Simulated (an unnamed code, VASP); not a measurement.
**Cross-check of BPO4 between VASP and the unnamed code**

One calculation is typed for both programs; each brings its own data sets. How far apart do they land? Of the first pair: The cell is taken from a series of runs on this material, whose earlier steps may have relaxed, scaled, displaced or heated it; both programs get it as it stands.

Program: the unnamed code. Level of theory: plane waves, with VASP 6.6.1 beside it; PBE with D3(BJ), BLYP with D3(BJ) and BLYP. Results are calculated unless marked as measured.

## 1. Starting point

It takes space group I-4 (No. 82, tetragonal). The conventional cell has a = 4.344 Å, b = 4.344 Å, c = 6.654 Å, α = 90.00°, β = 90.00°, γ = 90.00°. Nearest to B lie 4 O at 1.46 Å. Nearest to P lie 4 O at 1.53 Å. Nearest to O lie 1 B at 1.46 Å and 1 P at 1.53 Å. Farther neighbours and most contacts between anions are not listed.

Structure file:

```xyz
6
Lattice="-2.1719 2.1719 3.3268 2.1719 -2.1719 3.3268 2.1719 2.1719 -3.3268" Properties=species:S:1:pos:R:3 pbc="T T T"
B     2.1719    0.0000    1.6634
P     0.0000    0.0000    0.0000
O     1.1213    0.6023    0.8429
O     0.6023    3.2225   -0.8429
O     1.0506    1.5696    4.1697
O     1.5696   -1.0506    2.4839
```

## 2. VASP: relaxation of cell and atoms, PBE with D3(BJ)

The relaxed volume is the usual yardstick between codes: in a stiff, nearly cubic crystal its relative difference is about their pressure difference at one cell divided by the bulk modulus.

Lines of VASP's logs that name or quote its potential files are left out.

Input file INCAR:

```
SYSTEM = BPO4
PREC = Accurate
ENCUT = 600
EDIFF = 1E-07
NELM = 120
ISMEAR = 0
SIGMA = 0.02
LREAL = .FALSE.
ALGO = Normal
GGA = PE
IVDW = 12
NBANDS = 22
LORBIT = 11
LWAVE = .FALSE.
LCHARG = .FALSE.
ISIF = 3
IBRION = 2
NSW = 80
EDIFFG = -0.005
LASPH = .TRUE.
GGA_COMPAT = .FALSE.
NELMIN = 4
EFERMI = MIDGAP
KPAR = 2
```

Input file POSCAR:

```
BPO4
1.0
   -2.1719220000      2.1719220000      3.3267980000
    2.1719220000     -2.1719220000      3.3267980000
    2.1719220000      2.1719220000     -3.3267980000
B P O
1 1 4
Direct
    0.2500000000      0.7500000000      0.5000000000
    0.0000000000      0.0000000000      0.0000000000
    0.2653444132      0.3848201587      0.3967960175
    0.6151798413      0.0119758589      0.8805242546
    0.9880241411      0.8685483957      0.6032039825
    0.1314516043      0.7346555868      0.1194757454
```

Input file KPOINTS:

```
Automatic mesh
0
Gamma
6 6 6
0 0 0
```

The projector-augmented-wave data sets are B, P and O (PBE family, release 64).

The run is started by

```
> mpirun -np 2 vasp_std
```

Numbers of over 12 decimals in the logs are rounded to 6 here.

Output:

```text
[banner, memory and clock lines left out]
running    2 mpi-ranks, on    1 nodes
 distrk:  each k-point on    1 cores,    2 groups
 distr:  one band on    1 cores,    1 groups

 POSCAR found type information on POSCAR B P O
 POSCAR found :  3 types and       6 ions
 LDA part: xc-table for (Slater+PW92), standard interpolation
 POSCAR, INCAR and KPOINTS ok, starting setup
 FFT: planning ... GRIDC
 FFT: planning ... GRID_SOFT
 FFT: planning ... GRID
 WAVECAR not read
 entering main loop
       N       E                     dE             d eps       ncg     rms          rms(c)
DAV:   1     0.195245532135E+03    0.19525E+03   -0.19112E+04  1584   0.153E+03
DAV:   2    -0.405952487881E+02   -0.23584E+03   -0.22800E+03  2136   0.334E+02
DAV:   3    -0.503627060446E+02   -0.97675E+01   -0.97337E+01  2016   0.708E+01
DAV:   4    -0.504551727310E+02   -0.92467E-01   -0.92411E-01  1950   0.763E+00
DAV:   5    -0.504564461384E+02   -0.12734E-02   -0.12733E-02  1998   0.896E-01    0.241E+01
DAV:   6    -0.457088861584E+02    0.47476E+01   -0.16049E+01  1962   0.279E+01    0.116E+01
DAV:   7    -0.457133518469E+02   -0.44657E-02   -0.68747E-01  2010   0.550E+00    0.394E+00
DAV:   8    -0.457107188565E+02    0.26330E-02   -0.36004E-02  2004   0.165E+00    0.108E+00
DAV:   9    -0.457141364764E+02   -0.34176E-02   -0.97138E-03  1986   0.797E-01    0.236E-01
DAV:  10    -0.457145165140E+02   -0.38004E-03   -0.38923E-04  1974   0.142E-01    0.113E-01
DAV:  11    -0.457145966364E+02   -0.80122E-04   -0.68832E-05  2010   0.715E-02    0.230E-02
DAV:  12    -0.457146029660E+02   -0.63297E-05   -0.83325E-06  1926   0.209E-02    0.334E-03
DAV:  13    -0.457146037623E+02   -0.79630E-06   -0.47718E-07  1990   0.550E-03    0.486E-03
DAV:  14    -0.457146038738E+02   -0.11149E-06   -0.13096E-07  1404   0.283E-03    0.102E-03
DAV:  15    -0.457146038736E+02    0.25739E-09   -0.17821E-08  1320   0.106E-03
   1 F= -.46480136E+02 E0= -.46480136E+02  d E =-.464801E+02
[... from here on, the cycles between the ionic steps are left out ...]
   2 F= -.46412930E+02 E0= -.46412930E+02  d E =0.672063E-01
   3 F= -.46499342E+02 E0= -.46499342E+02  d E =-.192059E-01
   6 F= -.46500569E+02 E0= -.46500569E+02  d E =-.122312E-02
   7 F= -.46500668E+02 E0= -.46500668E+02  d E =-.987351E-04
   8 F= -.46500882E+02 E0= -.46500882E+02  d E =-.313276E-03
   9 F= -.46500943E+02 E0= -.46500943E+02  d E =-.374015E-03
  10 F= -.46500980E+02 E0= -.46500980E+02  d E =-.411099E-03
  11 F= -.46501032E+02 E0= -.46501032E+02  d E =-.515548E-04
  12 F= -.46501032E+02 E0= -.46501032E+02  d E =-.518340E-04
  13 F= -.46501086E+02 E0= -.46501086E+02  d E =-.544372E-04
  14 F= -.46501109E+02 E0= -.46501109E+02  d E =-.772558E-04
  15 F= -.46501119E+02 E0= -.46501119E+02  d E =-.996568E-05
 trial-energy change:   -0.000010  1 .order   -0.000010   -0.000034    0.000013
 step:   0.5301(harm=  0.5301)  dis= 0.00035  next Energy=   -46.501122 (dE=-0.122E-04)
 bond charge predicted
       N       E                     dE             d eps       ncg     rms          rms(c)
DAV:   1    -0.457423540933E+02    0.59916E-04   -0.75795E-04  1614   0.215E-01    0.923E-03
DAV:   2    -0.457423542655E+02   -0.17213E-06   -0.14586E-05  2010   0.294E-02    0.510E-03
DAV:   3    -0.457423539223E+02    0.34319E-06   -0.87222E-07  1968   0.739E-03    0.189E-03
DAV:   4    -0.457423539049E+02    0.17410E-07   -0.11362E-07  1332   0.282E-03
  16 F= -.46501121E+02 E0= -.46501121E+02  d E =-.118442E-04
 curvature:  -0.52 expect dE=-0.149E-05 dE for cont linesearch -0.829E-10
 trial: gam= 0.05074 g(F)=  0.106E-05 g(S)=  0.177E-05 ort =-0.120E-06 (trialstep = 0.695E+00)
 search vector abs. value=  0.306E-05
 reached required accuracy - stopping structural energy minimisation
```

From OUTCAR (step 2):

```text
ion  position               nearest neighbor table
   1  0.250  0.750  0.500-   3 1.46   4 1.46   6 1.46   5 1.46
   2  0.000  0.000  0.000-   6 1.53   5 1.53   3 1.53   4 1.53
   3  0.265  0.385  0.397-   1 1.46   2 1.53
   4  0.615  0.012  0.881-   1 1.46   2 1.53
   5  0.988  0.869  0.603-   1 1.46   2 1.53
   6  0.131  0.735  0.119-   1 1.46   2 1.53

  LATTYP: Found a body centered tetragonal cell.
 ALAT       =     4.3438440000
 C/A-ratio  =     1.5317299608

 Subroutine GETGRP returns: Found  4 space group operations
 (whereof  4 operations were pure point group operations)

The static configuration has the point symmetry S_4 .

 Found     36 irreducible k-points:

   k-points           NKPTS =     36   k-points in BZ     NKDIM =     36   number of bands    NBANDS=     22

   dimension x,y,z NGX =    36 NGY =   36 NGZ =   36
   dimension x,y,z NGXF=    72 NGYF=   72 NGZF=   72

   ENCUT  =  600.0 eV  44.10 Ry    6.64 a.u.   9.04  9.04  9.04*2*pi/ulx,y,z

   NELECT =      32.0000    total number of electrons

 k-points in reciprocal lattice and weights: Automatic mesh
   0.00000000  0.00000000  0.00000000       0.005
   0.16666667 -0.00000000  0.00000000       0.037
   0.33333333 -0.00000000  0.00000000       0.037
   0.50000000 -0.00000000  0.00000000       0.019
   0.16666667  0.16666667  0.00000000       0.037
   0.33333333  0.16666667  0.00000000       0.037
  -0.16666667 -0.33333333 -0.00000000       0.037
   0.50000000  0.16666667  0.00000000       0.037
  -0.16666667  0.50000000  0.00000000       0.037
[...]
-0.33333333 -0.33333333  0.33333333       0.009
   0.50000000  0.50000000  0.50000000       0.005

 Edisp (eV)   -0.75871

 average (electrostatic) potential at core
       1 -31.0648       2 -88.0151       3 -73.0353       4 -73.0353       5 -73.0353
       6 -73.0353

 E-fermi :   4.3948

 k-point     1 :       0.0000    0.0000    0.0000
  band No.  band energies     occupation
    ...
     12      -0.4767      2.00000
     13      -0.4767      2.00000
     14      -0.3496      2.00000
     15       0.4506      2.00000
     16       0.4506      2.00000
     17       8.0955      0.00000
     18       9.1668      0.00000
     19      11.3731      0.00000
     20      11.3731      0.00000
     21      12.7392      0.00000
    ...

 k-point     2 :       0.1667   -0.0000    0.0000
  band No.  band energies     occupation
    ...
     12      -0.7795      2.00000
     13      -0.4806      2.00000
     14      -0.4040      2.00000
     15       0.4031      2.00000
     16       0.5258      2.00000
     17       8.5703      0.00000
     18       9.4680      0.00000
     19      11.0414      0.00000
     20      11.3139      0.00000
     21      12.6696      0.00000
    ...

 k-point     3 :       0.3333   -0.0000    0.0000
  band No.  band energies     occupation
    ...
     12      -0.9783      2.00000
     13      -0.5735      2.00000
     14      -0.2052      2.00000
     15       0.3194      2.00000
     16       0.6484      2.00000
     17       9.3741      0.00000
     18      10.1242      0.00000
     19      10.6540      0.00000
     20      11.3125      0.00000
     21      12.6083      0.00000
    ...

 Edisp (eV)   -0.75877

  Total      -0.00595    -0.00595     0.01224     0.00000    -0.00000     0.00000
  in kB      -0.15063    -0.15063     0.30957     0.00000    -0.00000     0.00000
  external pressure =        0.00 kB  Pullay stress =        0.00 kB

  energy-cutoff  :      600.00
  volume of cell :       63.33
      direct lattice vectors                 reciprocal lattice vectors
    -2.175588399  2.175588470  3.344927799     0.000000004  0.229822880  0.149480058
     2.175588399 -2.175588470  3.344927799     0.229822880 -0.000000004  0.149480058
     2.175588470  2.175588399 -3.344927799     0.229822884  0.229822876  0.000000000

 POSITION                                       TOTAL-FORCE (eV/Angst)
 -----------------------------------------------------------------------------------
      2.17559     -0.00000      1.67246         0.000000     -0.000000     -0.000000
      0.00000     -0.00000      0.00000         0.000000     -0.000000     -0.000000
      1.12727      0.61892      0.84905         0.001401     -0.001495     -0.001148
      0.61892      3.22391     -0.84905        -0.001495     -0.001401      0.001148
      1.04832      1.55667      4.19397        -0.001401      0.001495     -0.001148
      1.55667     -1.04832      2.49588         0.001495      0.001401      0.001148
 -----------------------------------------------------------------------------------
    total drift:                               -0.000001      0.000000      0.000000

  FREE ENERGIE OF THE ION-ELECTRON SYSTEM (eV)
  ---------------------------------------------------
  free  energy   TOTEN  =       -46.5011211543 eV

  energy  without entropy=      -46.5011211543  energy(sigma->0) =      -46.50112115

 reached required accuracy - stopping structural energy minimisation

 total charge
# of ion       s       p       d       tot
------------------------------------------
    1        0.645   1.303   0.000   1.948
    2        0.903   1.502   0.000   2.405
    3        1.555   3.689   0.000   5.244
    4        1.555   3.689   0.000   5.244
    5        1.555   3.689   0.000   5.244
    6        1.555   3.689   0.000   5.244
--------------------------------------------------
tot          7.767  17.560   0.000  25.327

[... 3 further parts left out ...]
```

CONTCAR:

```
BPO4
   1.00000000000000
    -2.1755883987237126    2.1755884700737238    3.3449277987053447
     2.1755883987237126   -2.1755884700737238    3.3449277987053447
     2.1755884700737234    2.1755883987237126   -3.3449277987053447
  B               P               O
     1     1     4
Direct
     0.2500000000000000    0.7500000000000000    0.5000000000000000
     0.0000000000000000    0.0000000000000000    0.0000000000000000
     0.2691583103202623    0.3859883532168369    0.4013154586167725
     0.6140116467831630    0.0153271054999373    0.8831699572034269
     0.9846728945000626    0.8678428517034971    0.5986845413832275
     0.1321571482965030    0.7308416896797376    0.1168300427965728
```

The run keeps the 4 symmetry operations of its start, so it cannot find a distortion of lower symmetry.

## 3. The unnamed code: relaxation of cell and atoms, PBE with D3(BJ)

The unnamed code runs on its default PAW (the set named soft_2) files.

The same cell, functional, mesh and smearing now go to the unnamed code, which takes its cutoff from its data sets.

Input file input.yaml:

```yaml
crystal:
  lattice:
    - [-2.171922172, 2.171922172, 3.3267978731]
    - [2.171922172, -2.171922172, 3.3267978731]
    - [2.171922172, 2.171922172, -3.3267978731]
  atoms:
    - { symbol: B, position: [0.25, 0.75, 0.5] }
    - { symbol: P, position: [0.0, 0.0, 0.0] }
    - { symbol: O, position: [0.26534441, 0.38482013, 0.39679595] }
    - { symbol: O, position: [0.61517987, 0.01197582, 0.88052428] }
    - { symbol: O, position: [0.98802418, 0.86854846, 0.60320405] }
    - { symbol: O, position: [0.13145154, 0.73465559, 0.11947572] }
kpoints:
  mp_grid: { grid: [6, 6, 6] }
hamiltonian:
  xc: pbe
  dispersion: d3bj
scf:
  occupations: { method: gaussian, width: 0.02 }
output:
  forces: true
  stress: true
  eigenvalues: true
relax:
  adjacent_minimum: "off"
  f_tol: 0.005
  max_steps: 60
  cell: { stress_tol: 0.03 }
```

The run is started by

```
> dft run input.yaml --threads 4 --pin off --max-ram 16384MiB --backend cpu --events-out ev --progress --plain --runs-dir out
```

Output:

```text
Engine: dft, aarch64-unknown-linux-gnu
Pseudopotentials: kind: paw
Pseudopotential: B, paw, valence charge 3, recommended cutoff 420 eV (normal), B.paw
Pseudopotential: P, paw, valence charge 5, recommended cutoff 420 eV (normal), P.paw
Pseudopotential: O, paw, valence charge 6, recommended cutoff 420 eV (normal), O.paw
Functional definition: PBE
  parameter kappa = 0.804
  parameter beta = 0.066725
  exchange = pbe_x(kappa = kappa, mu = beta*pi^2/3)
  correlation = pbe_c(beta = beta)
Crystal: 6 atoms, lattice volume = 62.773 Å³
Basis set: ecut = 420 eV, 1251 PW (Γ), exchange–correlation on 64×64×64 points (8 copies of the dense FFT grid, shifted against one another)
Bands: 22, of which v1, the nominal top of the filled ones, is band 16 counted from 1 (15 counted from 0)
Symmetry: 4 space group operations
Space group: I-4 (ITA 82), of the structure as read, at distance tolerance 4.0e-5 Å
k-points: 36 of 216 (time reversal used)
Non-local potential: B, projectors of the file, l = 0: 2, l = 1: 2, l = 2: 1
Non-local potential: P, projectors of the file, l = 0: 2, l = 1: 2, l = 2: 2
Non-local potential: O, projectors of the file, l = 0: 2, l = 1: 2, l = 2: 1
PAW form: soft (Blöchl's): semilocal exchange-correlation on the pseudo side does not see the compensation charge
PAW one-centre angular grid: B, 110 points (default); XC on 64 Gauss nodes
PAW one-centre angular grid: P, 110 points (default); XC on 64 Gauss nodes
PAW one-centre angular grid: O, 110 points (default); XC on 64 Gauss nodes
Initial density: superposition of atomic densities (neutral atoms: chi_scale 0, normalization atom), corrected by the library's trained network
Initial wavefunctions: pseudopotential atomic-orbital guess
Functional: x = pbe(κ = 0.804, μ = 0.219515), c = pbe(β = 0.066725)
SCF iter   1: F=—  HF=-3185.860517 eV  |F-HF|=—  |Δ(HF+E_count)|=         —  Δρ=1.70e-3  dr2=5.38e-4  ethr=1.77e-3  ⟨swp⟩=7.9  Hψ=5115  notcnv=0
preconditioner: auto → none  [insulator: Δε(μ)=7.621 eV  Ē_g=18.271 eV  σ=0.020 eV  W_gap=1.00  n_scr=14 (ndim 8)  ℏωp=26.5 eV  f_vac=0.131  D(μ)=0.00/eV (n_scr^D=0)  ε∞_Penn≈3.1]
SCF iter   2: F=—  HF=-3185.862422 eV  |F-HF|=—  |Δ(HF+E_count)|=   1.91e-3  Δρ=1.07e-3  dr2=3.57e-4  ethr=1.68e-6  ⟨swp⟩=3.6  Hψ=2086  notcnv=0  defer=64
SCF iter   3: F=—  HF=-3185.862722 eV  |F-HF|=—  |Δ(HF+E_count)|=   3.00e-4  Δρ=4.94e-4  dr2=4.16e-5  ethr=1.12e-6  ⟨swp⟩=2.0  Hψ=1160  notcnv=0  defer=64
SCF iter   4: F=—  HF=-3185.862847 eV  |F-HF|=—  |Δ(HF+E_count)|=   1.25e-4  Δρ=1.94e-4  dr2=7.53e-6  ethr=1.30e-7  ⟨swp⟩=2.9  Hψ=1388  notcnv=0  defer=64
SCF iter   5: F=—  HF=-3185.862874 eV  |F-HF|=—  |Δ(HF+E_count)|=   2.68e-5  Δρ=7.96e-5  dr2=2.87e-6  ethr=2.35e-8  ⟨swp⟩=2.1  Hψ=1199  notcnv=0  defer=64
SCF iter   6: F=—  HF=-3185.862875 eV  |F-HF|=—  |Δ(HF+E_count)|=   8.00e-7  Δρ=2.13e-5  dr2=1.89e-7  ethr=8.97e-9  ⟨swp⟩=2.2  Hψ=1146  notcnv=0  defer=64
SCF iter   7: F=-3185.862875 eV  HF=-3185.862875 eV  |F-HF|=4.89e-8  |Δ(HF+E_count)|=   3.14e-9  Δρ=1.06e-5  dr2=6.26e-8  ethr=3.13e-10  ⟨swp⟩=10.4  Hψ=3876  notcnv=0
SCF 1 converged in 7 iterations: F = -3185.862875 eV  dr2 = 6.26e-8
  greatest PAW one-centre occupation: 0.865 electrons in one spin orbital (limit 2), on the O atom at site 5 (counted from 0), in its partial waves of l = 0
relax step   1: F+E_penalty+E_count = -3185.86287459 eV  Δ(F+E_penalty+E_count) = +0.000e0 eV  max|allowed force component| = 4.533e-1 eV/Å  Δτ_max = 0.0000 Å  P = +5.374 GPa  Ω = 62.773 Å³  (7 SCF iters, dr2 threshold 1.00e-7 eV, accepted)
[...]
relax step   7: F+E_penalty+E_count = -3185.89412765 eV  Δ(F+E_penalty+E_count) = -3.093e-3 eV  max|allowed force component| = 4.982e-4 eV/Å  Δτ_max = 0.0000 Å  P = +0.101 GPa  Ω = 63.409 Å³  stress off target by 1.23e-1 GPa  SCF on the basis re-selected at this cell (its energy is not comparable with the rows above)  (6 SCF iters)
[...]
relax step   8: F+E_penalty+E_count = -3185.89374000 eV  Δ(F+E_penalty+E_count) = +3.876e-4 eV  max|allowed force component| = 4.012e-3 eV/Å  Δτ_max = 0.0012 Å  P = -0.004 GPa  Ω = 63.494 Å³  energy of the carried Pulay correction = -4.131e-4 eV  (4 SCF iters, dr2 threshold 3.79e-8 eV, accepted)
[...]
relax step   9: F+E_penalty+E_count = -3185.89411626 eV  Δ(F+E_penalty+E_count) = -3.763e-4 eV  max|allowed force component| = 4.026e-3 eV/Å  Δτ_max = 0.0000 Å  P = +0.001 GPa  Ω = 63.494 Å³  stress off target by 4.13e-3 GPa  SCF on the basis re-selected at this cell (its energy is not comparable with the rows above)  (5 SCF iters)
basis re-selected at this cell: Δ(F+E_penalty+E_count) = -3.763e-4 eV, ΔP = +0.006 GPa vs the last step (what re-selecting the basis moved, of the pressure what is left beyond the Pulay correction that the steps carried, after the strain that the cell walked since its last selection, with what the two solves' SCF thresholds leave and, on support functions, any second-order correction that the steps lacked; it is no m [...]
SCF converged after 5 iterations
Free energy (F): -3185.894116 eV
Harris-Foulkes:  -3185.894116 eV  (|F-HF|=2.79e-10)
Internal energy: -3185.894116 eV  (E = F + TS)
E sigma→0 (E₀):  -3185.894116 eV
Fermi energy:    6.509731 eV
--- Per-component energies (eV) ---
  E_band       = -142.714974
  E_kinetic    = 838.928188
  E_local      = -1976.332336  (includes V_loc(G=0)·N_el)
  E_nonlocal   = 233.739317
  E_hartree    = 697.822585
  E_xc         = -390.372351
  E_vxc        = -477.718541  (∫ρ·V_xc dr)
  E_paw        = -1283.402002  (= ΣΔE_a)
  E_vpaw       = -156.986934  (= ΣTr[D̂ρ^β])
  E_aug_tail   = 0.010193  (compensation charges beyond the density's cutoff)
  E_ewald      = -1305.530935
  E_disp       = -0.756775  (pairwise vdW)
  E_smearing   = -0.000000  (= −TS)
  E_closure    = 0.000000  (closes the sum)
  Σ components = -3185.894116   (vs F -3185.894116, Δ=0.00e0)
--- Forces (eV/Å), atoms counted from 1 ---
  atom   1  B      0.00000000    -0.00000000     0.00000000
  atom   2  P     -0.00000000     0.00000000     0.00000000
  atom   3  O      0.00402600    -0.00088539     0.00229830
  atom   4  O     -0.00088539    -0.00402600    -0.00229830
  atom   5  O     -0.00402600     0.00088539     0.00229830
  atom   6  O      0.00088539     0.00402600    -0.00229830
  max |Σ_I F_I| component: 9.71e-17 eV/Å
--- Stress (GPa, compression-positive) ---
        0.004133      -0.000018       0.000000
        0.000018       0.004133       0.000000
        0.000000       0.000000      -0.003857
  P = ⅓ Tr σ = 0.0015 GPa (0.015 kbar)
--- Band table (eV; the first three rows and the last of 36) ---
  k-point 0: bands = [... 12 lower, 1.6640, 1.7977, 2.5648, 2.5648, 10.1990, 11.2948, 13.4819, 13.4819, ... 2 higher]
  k-point 1: bands = [... 12 lower, 1.5920, 1.7309, 2.5698, 2.6293, 10.8697, 11.6430, 13.1341, 13.4654, ... 2 higher]
  k-point 2: bands = [... 12 lower, 1.6301, 2.1775, 2.5499, 2.7298, 11.9509, 12.2717, 12.6654, 13.6774, ... 2 higher]
  k-point 35: bands = [... 12 lower, 0.6948, 0.8522, 2.8204, 2.8204, 12.2941, 12.2941, 12.7211, 12.7561, ... 2 higher]
--- Relaxed structure (7 steps of the walk, 7 accepted, 2 SCFs on fresh bases) ---
  F+E_penalty+E_count = -3185.89411626 eV   max|allowed force component| = 4.026e-3 eV/Å   (the final SCF, on the basis selected at the relaxed cell)
  cell:  # Å, volume = 63.4936 Å³
    - [-2.178271, 2.178271, 3.345385]
    - [2.178271, -2.178271, 3.345385]
    - [2.178271, 2.178271, -3.345385]
  atoms:
    - { symbol: B, position: [0.250000, 0.750000, 0.500000] }
    - { symbol: P, position: [0, 0, 0] }
    - { symbol: O, position: [0.269564, 0.386376, 0.401963] }
    - { symbol: O, position: [0.613624, 0.015587, 0.883188] }
    - { symbol: O, position: [0.984413, 0.867601, 0.598037] }
    - { symbol: O, position: [0.132399, 0.730436, 0.116812] }
```

Wall time 16 s (4 threads of Arm Neoverse V1, shared host); peak memory 0.41 GiB.

## 4. Comparison

Known differences besides the potentials themselves: the cutoff is 420 eV in the unnamed code and 600 eV in VASP; the unnamed code adds a Pulay correction to the stress that steers its cell, VASP none. Total energies have different zeros and are not compared.

The two programs side by side:

| quantity | unnamed code | VASP | difference |
| --- | --- | --- | --- |
| volume (Å³) | 63.49 | 63.33 | +0.26 % |
| edge a after relaxation, in the typed setting (Å) | 4.548 | 4.545 | +0.06 % |

(Continued in part 2 of 2.)

[Lines on the potential files, build, host, timing and source positions are cut from VASP's logs without a mark.]

[Logs are printed without paths, hosts, clocks, repeated set-up lines and the standing remarks that a program may print on its own settings, such as how far it seeks lower states.]

[Hosts, paths, dates, database ids (printed as entryN), source tags and the programs' standing remarks are cut or masked in the printed files.]

[VASP runs that did not converge can be left out without a line of their own.]
